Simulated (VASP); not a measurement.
# ThGeO4 (I4_1/amd) in VASP: electric field gradients with r2SCAN

Aim: the electric field gradients of ThGeO4 with r2SCAN.

All numbers are computed with VASP 6.6.1; they aren't measurements. Logs are shortened: lines on timing, memory, paths and dates and some standing lists are left out, and cuts for length are marked.

### Step 1. The cell of the first run

It takes space group I4_1/amd (No. 141, tetragonal). Conventional cell: a = 7.230 Å, b = 7.230 Å, c = 6.539 Å, α = 90.00°, β = 90.00°, γ = 90.00°. Th (site symmetry -4m2) has 8 O at 2.34 to 2.49 Å within 3.1 Å. Ge (site symmetry -4m2) has 4 O at 1.77 Å within 2.3 Å. Within 2.5 Å of O (site symmetry m) lie 1 Ge at 1.77 Å and 2 Th at 2.34 to 2.49 Å.

### Step 2. Electric field gradients, r2SCAN

POSCAR

```
ThGeO4
1.0
   -3.6150000000      3.6150000000      3.2695000000
    3.6150000000     -3.6150000000      3.2695000000
    3.6150000000      3.6150000000     -3.2695000000
Th Ge O
2 2 8
Direct
    0.0000000000      0.0000000000      0.0000000000
    0.7500000000      0.2500000000      0.5000000000
    0.5000000000      0.5000000000      0.0000000000
    0.2500000000      0.7500000000      0.5000000000
    0.5051433617      0.3216785242      0.1834648375
    0.0716785242      0.3882136866      0.3165351625
    0.1382136866      0.3216785242      0.8165351625
    0.0716785242      0.7551433617      0.6834648375
    0.2448566383      0.9283214758      0.3165351625
    0.6783214758      0.4948566383      0.8165351625
    0.6117863134      0.9283214758      0.6834648375
    0.6783214758      0.8617863134      0.1834648375
```

INCAR.step1

```
PREC = Accurate ; ENCUT = 520
ISMEAR = -1 ; SIGMA = 0.02
LREAL = F ; LASPH = T
NELM = 100 ; NBANDS = 62
GGA = PE ; ALGO = Normal
EDIFF = 1E-4 ; LWAVE = T
LCHARG = F ; LUSENCCL = F
```

INCAR.step2

```
PREC = Accurate ; ENCUT = 520
EDIFF = 1E-8 ; ISMEAR = -1
SIGMA = 0.02 ; LREAL = F
LASPH = T ; NELM = 100
ALGO = Normal ; ISIF = 2
LWAVE = F ; LCHARG = F
METAGGA = R2SCAN ; LMIXTAU = T
LEFG = T ; NBANDS = 62
ISTART = 1 ; LUSENCCL = F
```

KPOINTS

```
regular mesh
0
Gamma
  5 5 5
```

Potentials or basis: VASP PAW PBE potentials, release 64 (Th, Ge_d, O).

On the command line:

```
$ cat potpaw_PBE.64/Th/POTCAR potpaw_PBE.64/Ge_d/POTCAR potpaw_PBE.64/O/POTCAR > POTCAR
$ cp INCAR.step1 INCAR
$ mpirun -np 1 vasp_std > vasp.out
$ cp INCAR.step2 INCAR
$ mpirun -np 1 vasp_std > vasp.out
```

OUTCAR:

```text
PREC = Accurate
   ENCUT = 520
   EDIFF = 1E-8
   ISMEAR = -1
   LREAL = F
   LASPH = T
   NELM = 100
   ISIF = 2
   METAGGA = R2SCAN
   ISTART = 1

 ion  position               nearest neighbor table
   1  0.000  0.000  0.000-   6 2.34  11 2.34   9 2.34   8 2.34   7 2.49  12 2.49   5 2.49  10 2.49
                             3 3.27   3 3.27
   2  0.750  0.250  0.500-   7 2.34  12 2.34  10 2.34   5 2.34  11 2.49   6 2.49   8 2.49   9 2.49
                             4 3.27   4 3.27
   3  0.500  0.500  0.000-   5 1.77  10 1.77   7 1.77  12 1.77   1 3.27   1 3.27
   4  0.250  0.750  0.500-   8 1.77   9 1.77   6 1.77  11 1.77   2 3.27   2 3.27
   5  0.505  0.322  0.183-   3 1.77   2 2.34   1 2.49
   6  0.072  0.388  0.317-   4 1.77   1 2.34   2 2.49
   7  0.138  0.322  0.817-   3 1.77   2 2.34   1 2.49
   8  0.072  0.755  0.683-   4 1.77   1 2.34   2 2.49
   9  0.245  0.928  0.317-   4 1.77   1 2.34   2 2.49
  10  0.678  0.495  0.817-   3 1.77   2 2.34   1 2.49
  11  0.612  0.928  0.683-   4 1.77   1 2.34   2 2.49
  12  0.678  0.862  0.183-   3 1.77   2 2.34   1 2.49

  LATTYP: Found a body centered tetragonal cell.
 ALAT       =     7.2300000000
 C/A-ratio  =     0.9044260028

  Lattice vectors:

 A1 = (  -3.6150000000,   3.6150000000,   3.2695000000)
 A2 = (   3.6150000000,  -3.6150000000,   3.2695000000)
 A3 = (   3.6150000000,   3.6150000000,  -3.2695000000)

Analysis of symmetry for initial positions (statically):
=====================================================================
 Subroutine PRICEL returns:
 Original cell was already a primitive cell.

 Routine SETGRP: Setting up the symmetry group for a
 body centered tetragonal supercell.

 Subroutine GETGRP returns: Found 16 space group operations
 (whereof  8 operations were pure point group operations)
 out of a pool of 16 trial point group operations.

The static configuration has the point symmetry D_2d.
 The point group associated with its full space group is D_4h.

Analysis of symmetry for dynamics (positions and initial velocities):
=====================================================================
 Subroutine PRICEL returns:
 Original cell was already a primitive cell.

 Routine SETGRP: Setting up the symmetry group for a
 body centered tetragonal supercell.

 Subroutine GETGRP returns: Found 16 space group operations
[... 1354 lines left out ...]
  energy-cutoff  :      520.00
  volume of cell :      170.91
      direct lattice vectors                 reciprocal lattice vectors
    -3.615000000  3.615000000  3.269500000     0.000000000  0.138312586  0.152928582
     3.615000000 -3.615000000  3.269500000     0.138312586  0.000000000  0.152928582
     3.615000000  3.615000000 -3.269500000     0.138312586  0.138312586  0.000000000

 POSITION                                       TOTAL-FORCE (eV/Angst)
 -----------------------------------------------------------------------------------
      0.00000      0.00000      0.00000        -0.000000      0.000000     -0.000000
      0.00000      3.61500      1.63475        -0.000000      0.000000     -0.000000
      0.00000      0.00000      3.26950         0.000000     -0.000000     -0.000000
      3.61500      0.00000      1.63475        -0.000000     -0.000000     -0.000000
      0.00000      1.32645      2.10346         0.000000     -0.319859      0.276927
      2.28855      0.00000      0.46871         0.319859     -0.000000      0.276927
      3.61500      2.28855     -1.16604        -0.000000      0.319859      0.276927
      4.94145      0.00000      0.46871        -0.319859      0.000000      0.276927
      3.61500     -1.32645      2.80079        -0.000000      0.319859     -0.276927
      2.28855      3.61500      1.16604         0.319859     -0.000000     -0.276927
      3.61500      1.32645      2.80079         0.000000     -0.319859     -0.276927
      1.32645     -0.00000      4.43554        -0.319859      0.000000     -0.276927
 -----------------------------------------------------------------------------------
    total drift:                                0.000000     -0.000000      0.000000

  FREE ENERGIE OF THE ION-ELECTRON SYSTEM (eV)
  ---------------------------------------------------
  free  energy   TOTEN  =      -258.8423745383 eV

  energy  without entropy=     -258.8423745383  energy(sigma->0) =     -258.84237454

 Electric field gradients (V/A^2)
---------------------------------------------------------------------
 ion       V_xx      V_yy      V_zz      V_xy      V_xz      V_yz
---------------------------------------------------------------------
   1     -16.149   -16.149    32.297    -0.000    -0.000    -0.000
   2     -16.149   -16.149    32.297    -0.000    -0.000    -0.000
   3      28.029    28.029   -56.059     0.005     0.004     0.004
   4      28.029    28.029   -56.059     0.005     0.004     0.004
   5     -46.053    18.926    27.127    -0.001     0.000   -64.254
   6      18.926   -46.054    27.128    -0.000    64.253     0.001
   7     -46.054    18.926    27.128    -0.000     0.001    64.253
   8      18.926   -46.053    27.127    -0.001   -64.254     0.000
   9     -46.053    18.926    27.127    -0.001     0.000   -64.254
  10      18.926   -46.053    27.127    -0.001   -64.254     0.000
  11     -46.054    18.926    27.128    -0.000     0.001    64.253
  12      18.926   -46.054    27.128    -0.000    64.253     0.001
---------------------------------------------------------------------

 Electric field gradients after diagonalization (V/A^2)
 (convention: |V_zz| > |V_xx| > |V_yy|)
----------------------------------------------------------------------
 ion       V_xx      V_yy      V_zz     asymmetry (V_yy - V_xx)/ V_zz
----------------------------------------------------------------------
   1     -16.149   -16.149    32.297       0.000
   2     -16.149   -16.149    32.297       0.000
   3      28.034    28.025   -56.059       0.000
   4      28.034    28.025   -56.059       0.000
   5     -46.053   -41.358    87.411       0.054
   6     -46.054   -41.357    87.411       0.054
   7     -46.054   -41.357    87.411       0.054
   8     -46.053   -41.358    87.411       0.054
   9     -46.053   -41.358    87.411       0.054
  10     -46.053   -41.358    87.411       0.054
  11     -46.054   -41.357    87.411       0.054
  12     -46.054   -41.357    87.411       0.054
----------------------------------------------------------------------

           NMR quadrupolar parameters

 Cq : quadrupolar parameter    Cq=e*Q*V_zz/h
 eta: asymmetry parameters     (V_yy - V_xx)/ V_zz
 Q  : nuclear electric quadrupole moment in mb (millibarn)
----------------------------------------------------------------------
 ion       Cq(MHz)       eta       Q (mb)
----------------------------------------------------------------------
   1       0.078       0.000       1.000
   2       0.078       0.000       1.000
   3      -0.136       0.000       1.000
   4      -0.136       0.000       1.000
   5       0.211       0.054       1.000
   6       0.211       0.054       1.000
   7       0.211       0.054       1.000
   8       0.211       0.054       1.000
   9       0.211       0.054       1.000
  10       0.211       0.054       1.000
  11       0.211       0.054       1.000
  12       0.211       0.054       1.000
----------------------------------------------------------------------
```

OUTCAR.step1:

```text
PREC = Accurate
   ENCUT = 520
   ISMEAR = -1
   LREAL = F
   LASPH = T
[... 1427 lines left out ...]
      3.61500     -1.32645      2.80079        -0.000000      0.017818     -0.018318
      2.28855      3.61500      1.16604         0.017818     -0.000000     -0.018318
      3.61500      1.32645      2.80079         0.000000     -0.017818     -0.018318
      1.32645     -0.00000      4.43554        -0.017818      0.000000     -0.018318
 -----------------------------------------------------------------------------------
    total drift:                                0.000000     -0.000000      0.000000

  FREE ENERGIE OF THE ION-ELECTRON SYSTEM (eV)
  ---------------------------------------------------
  free  energy   TOTEN  =       -97.0163424527 eV

  energy  without entropy=      -97.0163424527  energy(sigma->0) =      -97.01634245
```

OSZICAR.step1:

```text
N       E                     dE             d eps       ncg     rms          rms(c)
DAV:   1     0.152853800891E+04    0.15285E+04   -0.45436E+04  2870   0.294E+03
DAV:   2     0.322779749078E+03   -0.12058E+04   -0.11212E+04  2352   0.938E+02
DAV:   3    -0.738218660270E+02   -0.39660E+03   -0.38339E+03  2844   0.273E+02
DAV:   4    -0.111745033838E+03   -0.37923E+02   -0.37796E+02  2864   0.106E+02
DAV:   5    -0.113635619819E+03   -0.18906E+01   -0.18882E+01  3752   0.225E+01    0.590E+01
DAV:   6    -0.962214552016E+02    0.17414E+02   -0.92115E+01  3820   0.102E+02    0.492E+01
DAV:   7    -0.970921067653E+02   -0.87065E+00   -0.12566E+01  3232   0.164E+01    0.400E+01
DAV:   8    -0.982147975932E+02   -0.11227E+01   -0.11754E+01  3402   0.180E+01    0.330E+01
DAV:   9    -0.969857906445E+02    0.12290E+01   -0.76764E+00  3360   0.163E+01    0.735E-01
DAV:  10    -0.970176039050E+02   -0.31813E-01   -0.34078E-01  3176   0.259E+00    0.259E+00
DAV:  11    -0.970163716239E+02    0.12323E-02   -0.23506E-02  3736   0.742E-01    0.813E-01
DAV:  12    -0.970162265253E+02    0.14510E-03   -0.64012E-03  3608   0.378E-01    0.127E-01
DAV:  13    -0.970163377014E+02   -0.11118E-03   -0.44236E-04  2624   0.119E-01    0.813E-02
DAV:  14    -0.970163424527E+02   -0.47513E-05   -0.35720E-05  1872   0.336E-02
   1 F= -.97016342E+02 E0= -.97016342E+02  d E =-.794835E-11
```

Run time: 6.1 min. Hardware: 1 × NVIDIA H100 80GB with 1 thread of AMD EPYC 7R13 (Zen 3), shared host; peak memory 1.4 GiB.

What came out:

| Property | Result |
| --- | --- |
| Free energy | -258.8424 eV |
| Pressure | 1.6 GPa |
| Largest force | 0.423 eV/Å |
| Band gap on the k mesh | 4.59 eV (least direct gap 4.76 eV) |
| Largest electric field gradient by atom | Th +32.3; Ge -56.1; O +87.4 V/Å² |

Forces in eV/Å, atoms in the order of the input:
```
Th   0.000  0.000  0.000
Th   0.000  0.000  0.000
Ge   0.000  0.000  0.000
Ge   0.000  0.000  0.000
O    0.000 -0.320  0.277
O    0.320  0.000  0.277
O    0.000  0.320  0.277
O   -0.320  0.000  0.277
O    0.000  0.320 -0.277
O    0.320  0.000 -0.277
O    0.000 -0.320 -0.277
O   -0.320  0.000 -0.277
```

Levels at points of the mesh, in eV from the valence-band top:
| k point | band 47 | band 48 | band 49 | band 50 | band 51 | band 52 | band 53 | band 54 |
| --- | --- | --- | --- | --- | --- | --- | --- | --- |
| (0.00, 0.00, 0.00) | -0.42 | -0.25 | -0.17 | -0.17 | 4.59 | 6.09 | 6.09 | 6.39 |

Electric field gradients, principal values (V/Å²):
| atom | least | middle | greatest (by size) |
| --- | --- | --- | --- |
| 1 Th | -16.149 | -16.149 | 32.297 |
| 2 Th | -16.149 | -16.149 | 32.297 |
| 3 Ge | 28.025 | 28.034 | -56.059 |
| 4 Ge | 28.025 | 28.034 | -56.059 |
| 5 O | -41.358 | -46.053 | 87.411 |
| 6 O | -41.357 | -46.054 | 87.411 |
| 7 O | -41.357 | -46.054 | 87.411 |
| 8 O | -41.358 | -46.053 | 87.411 |
| 9 O | -41.358 | -46.053 | 87.411 |
| 10 O | -41.358 | -46.053 | 87.411 |
| 11 O | -41.357 | -46.054 | 87.411 |
| 12 O | -41.357 | -46.054 | 87.411 |

Caveat: without QUAD_EFG the Cq values of the log hold for a quadrupole moment of 1 mb, not for the nuclei; the PAW data sets were made with another functional, which shifts forces and pressure a little; spin-orbit coupling is left out, which moves the levels of the heavy elements; an odd mesh through Γ misses points on the zone boundary, where band edges can lie.
